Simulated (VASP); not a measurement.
# PW (Pnma) in VASP: relaxation of shape and atoms at fixed volume with PBEsol

Aim: the relaxation of shape and atoms at fixed volume of PW with PBEsol.

All numbers are computed with VASP 6.6.1; they aren't measurements. Logs are shortened: lines on timing, memory, paths and dates and some standing lists are left out, and cuts for length are marked.

### Step 1. The cell of the first run

It takes space group Pnma (No. 62, orthorhombic). The conventional cell has a = 5.446 Å, b = 3.042 Å, c = 6.068 Å, α = 90.00°, β = 90.00°, γ = 90.00°. P (site symmetry m) has 6 W at 2.38 to 2.42 Å and 4 P at 2.54 to 3.04 Å within 3.1 Å. W (site symmetry m) has 6 P at 2.38 to 2.42 Å and 6 W at 2.75 to 3.04 Å within 3.1 Å.

### Step 2. Relaxation of shape and atoms at fixed volume, PBEsol (12.56 Å³/atom)

Input file INCAR:

```
SYSTEM = PW
  PREC = Accurate
  ENCUT = 600
  EDIFF = 1E-7
  ISMEAR = 0
  SIGMA = 0.1
  LREAL = .FALSE.
  LASPH = .TRUE.
  NELM = 80
  ALGO = Fast
  ISIF = 4
  LWAVE = .FALSE.
  LCHARG = .FALSE.
  GGA = PS
  IBRION = 2
  NSW = 50
  EDIFFG = -0.01
```

Input file KPOINTS:

```
regular mesh
0
G
  6 12 6
  0 0 0
```

Input file POSCAR:

```
PW
1.0
    5.4455109528      0.0000000000      0.0000000000
    0.0000000000      3.0419272487      0.0000000000
    0.0000000000      0.0000000000      6.0681689090
P W
4 4
Direct
    0.8250594815      0.7500000000      0.5598238279
    0.1749405185      0.2500000000      0.4401761721
    0.6749405185      0.2500000000      0.0598238279
    0.3250594815      0.7500000000      0.9401761721
   -0.0125200104      0.7500000000      0.1884398793
    0.0125200104      0.2500000000      0.8115601207
    0.5125200104      0.2500000000      0.6884398793
    0.4874799896      0.7500000000      0.3115601207
```

Potentials or basis: VASP PAW PBE potentials, release 64 (P, W_sv).

Started as:

```sh
$ cat potpaw_PBE.64/P/POTCAR potpaw_PBE.64/W_sv/POTCAR > POTCAR
$ mpirun -np 1 vasp_std > vasp.out
```

OUTCAR:

```text
SYSTEM = PW
   PREC = Accurate
   ENCUT = 600
   EDIFF = 1E-7
   ISMEAR = 0
   LREAL = .FALSE.
   LASPH = .TRUE.
   NELM = 80
   ISIF = 4
   GGA = PS
   IBRION = 2
   NSW = 50
   EDIFFG = -0.01

 ion  position               nearest neighbor table
   1  0.825  0.750  0.560-   8 2.38   6 2.39   6 2.39   7 2.41   7 2.41   5 2.42   2 2.54   2 2.54

   2  0.175  0.250  0.440-   7 2.38   5 2.39   5 2.39   8 2.41   8 2.41   6 2.42   1 2.54   1 2.54

   3  0.675  0.250  0.060-   6 2.38   8 2.39   8 2.39   5 2.41   5 2.41   7 2.42   4 2.54   4 2.54

   4  0.325  0.750  0.940-   5 2.38   7 2.39   7 2.39   6 2.41   6 2.41   8 2.42   3 2.54   3 2.54

   5  0.987  0.750  0.188-   4 2.38   2 2.39   2 2.39   3 2.41   3 2.41   1 2.42   6 2.75   6 2.75
                             8 2.82   8 2.82
   6  0.013  0.250  0.812-   3 2.38   1 2.39   1 2.39   4 2.41   4 2.41   2 2.42   5 2.75   5 2.75
                             7 2.82   7 2.82
   7  0.513  0.250  0.688-   2 2.38   4 2.39   4 2.39   1 2.41   1 2.41   3 2.42   8 2.75   8 2.75
                             6 2.82   6 2.82
   8  0.487  0.750  0.312-   1 2.38   3 2.39   3 2.39   2 2.41   2 2.41   4 2.42   7 2.75   7 2.75
                             5 2.82   5 2.82

  LATTYP: Found a simple orthorhombic cell.
 ALAT       =     3.0419272487
 B/A-ratio  =     1.7901516071
 C/A-ratio  =     1.9948435360

  Lattice vectors:

 A1 = (   0.0000000000,  -3.0419272487,   0.0000000000)
 A2 = (   5.4455109528,   0.0000000000,   0.0000000000)
 A3 = (   0.0000000000,   0.0000000000,   6.0681689090)

Analysis of symmetry for initial positions (statically):
=====================================================================
 Subroutine PRICEL returns:
 Original cell was already a primitive cell.

 Routine SETGRP: Setting up the symmetry group for a
 simple orthorhombic supercell.

 Subroutine GETGRP returns: Found  8 space group operations
 (whereof  2 operations were pure point group operations)
 out of a pool of  8 trial point group operations.

The static configuration has the point symmetry S_2 .
 The point group associated with its full space group is D_2h.

Analysis of symmetry for dynamics (positions and initial velocities):
=====================================================================
 Subroutine PRICEL returns:
 Original cell was already a primitive cell.

 Routine SETGRP: Setting up the symmetry group for a
 simple orthorhombic supercell.

 Subroutine GETGRP returns: Found  8 space group operations
 (whereof  2 operations were pure point group operations)
 out of a pool of  8 trial point group operations.

The dynamic configuration has the point symmetry S_2 .
 The point group associated with its full space group is D_2h.

 Subroutine INISYM returns: Found  8 space group operations
 (whereof  2 operations are pure point group operations),
 and found     1 'primitive' translations

----------------------------------------------------------------------------------------

                                     Primitive cell

  volume of cell :     100.5183

  direct lattice vectors                    reciprocal lattice vectors
     5.445510953  0.000000000  0.000000000     0.183637497  0.000000000  0.000000000
     0.000000000  3.041927249  0.000000000     0.000000000  0.328738960  0.000000000
     0.000000000  0.000000000  6.068168909     0.000000000  0.000000000  0.164794358

  length of vectors
     5.445510953  3.041927249  6.068168909     0.183637497  0.328738960  0.164794358

  position of ions in fractional coordinates (direct lattice)
     0.825059481  0.750000000  0.559823828
     0.174940519  0.250000000  0.440176172
     0.674940519  0.250000000  0.059823828
     0.325059481  0.750000000  0.940176172
     0.987479990  0.750000000  0.188439879
     0.012520010  0.250000000  0.811560121
     0.512520010  0.250000000  0.688439879
     0.487479990  0.750000000  0.311560121

  ion indices of the primitive-cell ions
   primitive index   ion index
                 1           1
                 2           2
                 3           3
                 4           4
                 5           5
                 6           6
                 7           7
                 8           8

----------------------------------------------------------------------------------------

 KPOINTS: regular mesh

Automatic generation of k-mesh.
 Grid dimensions read from file:
 generate k-points for:    6   12    6

 Generating k-lattice:

  Cartesian coordinates                     Fractional coordinates (reciprocal lattice)
     0.030606249  0.000000000  0.000000000     0.166666667  0.000000000  0.000000000
     0.000000000  0.027394913  0.000000000     0.000000000  0.083333333  0.000000000
     0.000000000  0.000000000  0.027465726     0.000000000  0.000000000  0.166666667

  Length of vectors
     0.030606249  0.027394913  0.027465726

  Shift w.r.t. Gamma in fractional coordinates (k-lattice)
     0.000000000  0.000000000  0.000000000

 Subroutine IBZKPT returns following result:
 ===========================================

 Found    112 irreducible k-points:

 Following reciprocal coordinates:
            Coordinates               Weight
  0.000000  0.000000  0.000000      1.000000
  0.166667  0.000000  0.000000      2.000000
  0.333333  0.000000  0.000000      2.000000
  0.500000  0.000000  0.000000      1.000000
  0.000000  0.083333  0.000000      2.000000
  0.166667  0.083333  0.000000      4.000000
[... 16 lines left out ...]
  0.333333  0.416667  0.000000      4.000000
  0.500000  0.416667  0.000000      2.000000
 [... further k-points ...]
   k-points           NKPTS =    112   k-points in BZ     NKDIM =    112   number of bands    NBANDS=     45
   number of dos      NEDOS =    301   number of ions     NIONS =      8
   total plane-waves  NPLWV =  55296
   dimension x,y,z NGX =    48 NGY =   24 NGZ =   48
   dimension x,y,z NGXF=    96 NGYF=   48 NGZF=   96
   ions per type =               4   4
   NGX,Y,Z   is equivalent  to a cutoff of  14.65, 13.12, 13.15 a.u.
   NGXF,Y,Z  is equivalent  to a cutoff of  29.31, 26.23, 26.30 a.u.
 SYSTEM =  PW
   PREC   = accura    normal or accurate (medium, high low for compatibility)
   ISTART =      0    job   : 0-new  1-cont  2-samecut
   ICHARG =      2    charge: 1-file 2-atom 10-const
   ISPIN  =      1    spin polarized calculation?
   LNONCOLLINEAR =      F non collinear calculations
   LSORBIT =      F    spin-orbit coupling
   LASPH  =      T    aspherical Exc in radial PAW
   ENCUT  =  600.0 eV  44.10 Ry    6.64 a.u.  10.88  6.08 12.12*2*pi/ulx,y,z
   NELM   =     80;   NELMIN=  2; NELMDL= -5     # of ELM steps
   EDIFF  = 0.1E-06   stopping-criterion for ELM
   LREAL  =      F    real-space projection
   EDIFFG = -.1E-01   stopping-criterion for IOM
   NSW    =     50    number of steps for IOM
   IBRION =      2    ionic relax: 0-MD 1-quasi-New 2-CG
   NFREE  =      1    steps in history (QN), initial steepest desc. (CG)
   ISIF   =      4    stress and relaxation
   ISYM   =      2    0-nonsym 1-usesym 2-fastsym
   POTIM  = 0.5000    time-step for ionic-motion
   TEBEG  =    0.0;   TEEND  =   0.0 temperature during run
   PSTRESS=    0.0 pullay stress
   NELECT =      76.0000    total number of electrons
   NUPDOWN=      -1.0000    fix difference up-down
   EMIN   =  10.00;   EMAX   =-10.00  energy-range for DOS
   EFERMI =   0.00;   METHOD = LEGACY
   ISMEAR =     0;   SIGMA  =   0.10  broadening in eV -4-tet -1-fermi 0-gaus
   EFERMI_NEDOS =   21; number of points for ismear=-14 and -15
   IALGO  =     68    algorithm
   IMIX   =      4    mixing-type and parameters
     AMIX     =   0.40;   BMIX     =  1.00
     AMIX_MAG =   1.60;   BMIX_MAG =  1.00
  volume/ion in A,a.u.               =      12.56        84.79
  Fermi-wavevector in a.u.,A,eV,Ry     =   1.491412  2.818360 30.263575  2.224310
  Thomas-Fermi vector in A             =   2.604070
   LORBIT       =      0    0 simple, 1 ext, 2 COOP (PROOUT), +10 PAW based schemes
   GGA     = PS    functional components
   LHFCALC =     F    Hartree Fock is set to
   AEXX    =    0.0000 exact exchange contribution
   IVDW    =     0    specifies the selected vdW correction
   LEPSILON=     F    determine dielectric tensor
   LRPA    =     F    only Hartree local field effects (RPA)
 conjugate gradient relaxation of ions
 non-spin polarized calculation
 RMM-DIIS sequential band-by-band and
 Gauss-broadening in eV      SIGMA  =   0.10
  energy-cutoff  :      600.00
  volume of cell :      100.52
 maximum number of plane-waves:      3392
 NGX is ok and might be reduce to    48
   NGX = 21   NGY = 13   NGZ = 25

--------------------------------------- Ionic step        1  -------------------------------------------

 number of electron      75.9999990 magnetization

 Free energy of the ion-electron system (eV)
  ---------------------------------------------------
  ext. energy  EPLUGINS =         0.00000000
  ---------------------------------------------------
  free energy    TOTEN  =       -80.37142710 eV

  energy without entropy =      -80.35679103  energy(sigma->0) =      -80.36410907

------------------------ aborting loop because EDIFF is reached ----------------------------------------

  FORCE on cell =-STRESS in cart. coord.  units (eV):
  Direction    XX          YY          ZZ          XY          YZ          ZX
  --------------------------------------------------------------------------------------
  -------------------------------------------------------------------------------------
  Total       26.6073453     25.2462331     27.2305686      0.0000000      0.0000000      0.0000000
  in kB      424.0987649    402.4037793    434.0324215      0.0000000      0.0000000      0.0000000
  external PRESSURE =     420.1783219 kB  Pullay stress =       0.0000000 kB
[... 237 lines left out ...]
  energy  without entropy=      -80.3678657703  energy(sigma->0) =      -80.37592413

--------------------------------------- Ionic step        7  -------------------------------------------

 number of electron      75.9999990 magnetization

 Free energy of the ion-electron system (eV)
  ---------------------------------------------------
  ext. energy  EPLUGINS =         0.00000000
  ---------------------------------------------------
  free energy    TOTEN  =       -80.38401307 eV

  energy without entropy =      -80.36797876  energy(sigma->0) =      -80.37599592

 E-fermi :  13.5040     XC(G=0): -13.5979

 val. band max:       13.4875632137   @ k =   0.0000   0.2500   0.1667
 cond. band min:      13.5089611026   @ k =   0.0000   0.3333   0.1667
 fundamental gap:      0.0213978889
 Fermi energy:        13.5040162340

 k-point     1 :       0.0000    0.0000    0.0000
  band No.  band energies     occupation
      1     -60.5081      2.00000
      2     -60.4634      2.00000
      3     -60.4497      2.00000
      4     -60.4055      2.00000
      5     -25.3559      2.00000
      6     -25.2864      2.00000
[... 1141 lines left out ...]
     44      16.5531      0.00000
     45      17.1806      0.00000

 [... further k-points ...]

------------------------ aborting loop because EDIFF is reached ----------------------------------------

  FORCE on cell =-STRESS in cart. coord.  units (eV):
  Direction    XX          YY          ZZ          XY          YZ          ZX
  --------------------------------------------------------------------------------------
  -------------------------------------------------------------------------------------
  Total       25.5884322     25.5905212     25.6363455      0.0000000      0.0000000      0.0000000
  in kB      407.8581458    407.8914418    408.6218427      0.0000000      0.0000000      0.0000000
  external PRESSURE =     408.1238101 kB  Pullay stress =       0.0000000 kB
[... 23 lines left out ...]
  FREE ENERGIE OF THE ION-ELECTRON SYSTEM (eV)
  ---------------------------------------------------
  free  energy   TOTEN  =       -80.3840130748 eV

  energy  without entropy=      -80.3679787606  energy(sigma->0) =      -80.37599592

 reached required accuracy - stopping structural energy minimisation
```

Wall time 42 min (1 thread of Oxide Virtual Turin-like, shared host); peak memory 0.54 GiB.

Results:

```
Free energy                  : -80.3840 eV
Energy gained by relaxing    : 1.6 meV/atom
Ionic steps                  : 7
Pressure after relaxing      : 40.8 GPa
Largest force after relaxing : 0.007 eV/Å
Band gap on the k mesh       : zero (bands 38 and 39 overlap by 1.76 eV)
```

Forces on the atoms (eV/Å):
```
P   -0.005  0.000  0.002
P    0.005  0.000 -0.002
P    0.005  0.000  0.002
P   -0.005  0.000 -0.002
W    0.007  0.000 -0.002
W   -0.007  0.000  0.002
W   -0.007  0.000 -0.002
W    0.007  0.000  0.002
```

The path:
| step | energy change (eV) | largest force (eV/Å) | pressure (GPa) | volume (Å³) |
| --- | --- | --- | --- | --- |
| 1 | 0.0000 | 0.2228 | 42.02 | 100.52 |
| 2 | -0.0099 | 0.1483 | 40.98 | 100.52 |
| 3 | -0.0100 | 0.1435 | 41.07 | 100.52 |
| 4 | -0.0124 | 0.0447 | 40.77 | 100.52 |
| 5 | -0.0125 | 0.0328 | 40.81 | 100.52 |
| 6 | -0.0126 | 0.0247 | 40.81 | 100.52 |
| 7 | -0.0126 | 0.0073 | 40.81 | 100.52 |

Final structure:
```cif
data_structure
_symmetry_space_group_name_H-M 'P 1'
_symmetry_Int_Tables_number 1
_cell_length_a 5.4433
_cell_length_b 3.0245
_cell_length_c 6.1057
_cell_angle_alpha 90.000
_cell_angle_beta 90.000
_cell_angle_gamma 90.000
_cell_volume 100.52
loop_
_atom_site_label
_atom_site_type_symbol
_atom_site_fract_x
_atom_site_fract_y
_atom_site_fract_z
_atom_site_occupancy
P1 P 0.82725 0.75000 0.55808 1
P2 P 0.17275 0.25000 0.44192 1
P3 P 0.67275 0.25000 0.05808 1
P4 P 0.32725 0.75000 0.94192 1
W1 W 0.98776 0.75000 0.18843 1
W2 W 0.01224 0.25000 0.81157 1
W3 W 0.51224 0.25000 0.68843 1
W4 W 0.48776 0.75000 0.31157 1
```

Caveat: the PAW data sets were made with another functional, which shifts forces and pressure a little; spin-orbit coupling is left out, which moves the levels of the heavy elements.
